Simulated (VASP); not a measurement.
System: Si, space group Fd-3m.

```xyz
2
Lattice="0.0000 2.7219 2.7219 2.7219 0.0000 2.7219 2.7219 2.7219 0.0000" Properties=species:S:1:pos:R:3 pbc="T T T"
Si    2.7219    2.7219    2.7219
Si    4.0828    4.0828    4.0828
```

Computed with VASP 6.6.1: PBE; plane waves and PAW (Si_GW). Settings: PAW datasets (Si_GW), PAW release PBE 64, 6×6×6 k-mesh, ENCUT 300 eV, ISMEAR 0, SIGMA 0.01 eV.

The highest empty bands on the path are converged less tightly, to about 0.1 eV.

Question: What does the calculation give for the electronic bands?

The 8 valence electrons fill 4 bands exactly, which allows a gap. On this path the gap is indirect, 0.59 eV, with the valence top at Γ and the conduction bottom between Γ and X. The least direct gap is 2.56 eV.

Electronic bands along the path, in eV, zero at the valence-band top; v1 is the highest filled band, c1 the lowest empty one:

| point | v4 | v3 | v2 | v1 | c1 | c2 | c3 | c4 |
| --- | --- | --- | --- | --- | --- | --- | --- | --- |
| Γ | -11.91 | 0.00 | 0.00 | 0.00 | 2.56 | 2.56 | 2.56 | 3.28 |
| 0.45 of the way | -11.02 | -3.11 | -1.70 | -1.70 | 1.28 | 3.48 | 5.34 | 5.34 |
| X | -7.79 | -7.79 | -2.83 | -2.83 | 0.72 | 0.72 | 10.05 | 10.05 |
| 0.45 of the way | -7.73 | -7.73 | -3.32 | -3.32 | 1.79 | 1.79 | 8.12 | 8.12 |
| W | -7.63 | -7.63 | -3.82 | -3.82 | 4.28 | 4.28 | 4.98 | 4.98 |
| 0.45 of the way | -8.04 | -7.30 | -4.13 | -3.15 | 2.50 | 4.23 | 6.02 | 6.24 |
| K | -8.21 | -7.21 | -4.27 | -2.41 | 1.22 | 4.13 | 7.45 | 7.99 |
| 0.45 of the way | -10.51 | -4.57 | -3.05 | -0.88 | 2.85 | 4.05 | 4.37 | 5.74 |
| Γ | -11.91 | 0.00 | 0.00 | 0.00 | 2.56 | 2.56 | 2.56 | 3.28 |
| 0.55 of the way | -10.97 | -4.31 | -0.83 | -0.83 | 1.92 | 3.53 | 3.53 | 7.22 |
| L | -9.60 | -6.94 | -1.19 | -1.19 | 1.51 | 3.35 | 3.35 | 7.72 |
| 0.45 of the way | -9.27 | -6.80 | -2.97 | -1.67 | 2.11 | 4.12 | 4.51 | 7.38 |
| U | -8.21 | -7.21 | -4.27 | -2.41 | 1.22 | 4.13 | 7.45 | 7.99 |
| 0.55 of the way | -8.04 | -7.30 | -4.13 | -3.15 | 2.50 | 4.23 | 6.02 | 6.24 |
| W | -7.63 | -7.63 | -3.82 | -3.82 | 4.28 | 4.28 | 4.98 | 4.98 |
| 0.55 of the way | -9.16 | -6.77 | -3.22 | -1.99 | 2.93 | 3.12 | 5.48 | 7.41 |
| L | -9.60 | -6.94 | -1.19 | -1.19 | 1.51 | 3.35 | 3.35 | 7.72 |
| 0.45 of the way | -9.27 | -6.80 | -2.97 | -1.67 | 2.11 | 4.12 | 4.51 | 7.38 |
| K | -8.21 | -7.21 | -4.27 | -2.41 | 1.22 | 4.13 | 7.45 | 7.99 |
| jump to U | -8.21 | -7.21 | -4.27 | -2.41 | 1.22 | 4.13 | 7.45 | 7.99 |
| 0.45 of the way | -7.88 | -7.62 | -3.59 | -2.71 | 0.87 | 2.04 | 8.88 | 9.29 |
| X | -7.79 | -7.79 | -2.83 | -2.83 | 0.72 | 0.72 | 10.05 | 10.05 |

The electronic bands as a text plot (rows in eV, shown from -8.0 to 3.3 only):

```
    3.0 | +                  ++++ + ++           +   +++      +
    2.6 |+   +      +  +    +   +++++                 +
    2.1 | ++  +            +         ++    ++          + +++
    1.6 |   +  +   +      +            ++++  ++ +       +   +  +
    1.2 |    +  +       ++                     +             ++
    0.7 |     +++++                                            ++
    0.2 |                         *
   -0.2 |*                     *** **
   -0.7 | **                 ** *    **
   -1.2 |   *               *  **  *   *****           ***
   -1.7 |  *              **        *       *         ** ***
   -2.1 |   ***                *           * **      *      **
   -2.6 |      **       **    *      *         **   * *   *   ***
   -3.1 |        ***   *     *              *      * *          *
   -3.5 |           * *     *                *   *         *   *
   -4.0 |    *       ***   *  *               * *****       * *
   -4.5 |               ***  *        *        *             *
   -4.9 |     *                        *
   -5.4 |      *            *
   -5.9 |                  *
   -6.4 |       *         *             *
   -6.8 |                                ******     *********
   -7.3 |              ***                     *** *         **
   -7.8 |        ******                          **            **
         Γ       X    W  K        Γ      L     U  W     L   K|U X
```

Run time: 2.8 s on 4 MPI ranks of Intel Xeon 6975P-C (Granite Rapids), shared host (VASP, SCF and bands, PBE, Si, 2 atoms, k-mesh 6×6×6, cutoff 300 eV).

[Lines on the potential files, build, host, timing and source positions are cut from VASP's logs without a mark.]

[Logs are printed without paths, hosts, clocks, repeated set-up lines and the standing remarks that a program may print on its own settings, such as how far it seeks lower states.]

[Hosts, paths, dates, database ids (printed as entryN), source tags and the programs' standing remarks are cut or masked in the printed files.]

[Pressures printed for these runs are not shown converged in the cutoff: they can be off by several GPa and have the wrong sign.]

[In band tables of VASP the shares of atoms and orbitals are scaled to a sum of 1 inside the atoms' spheres.]
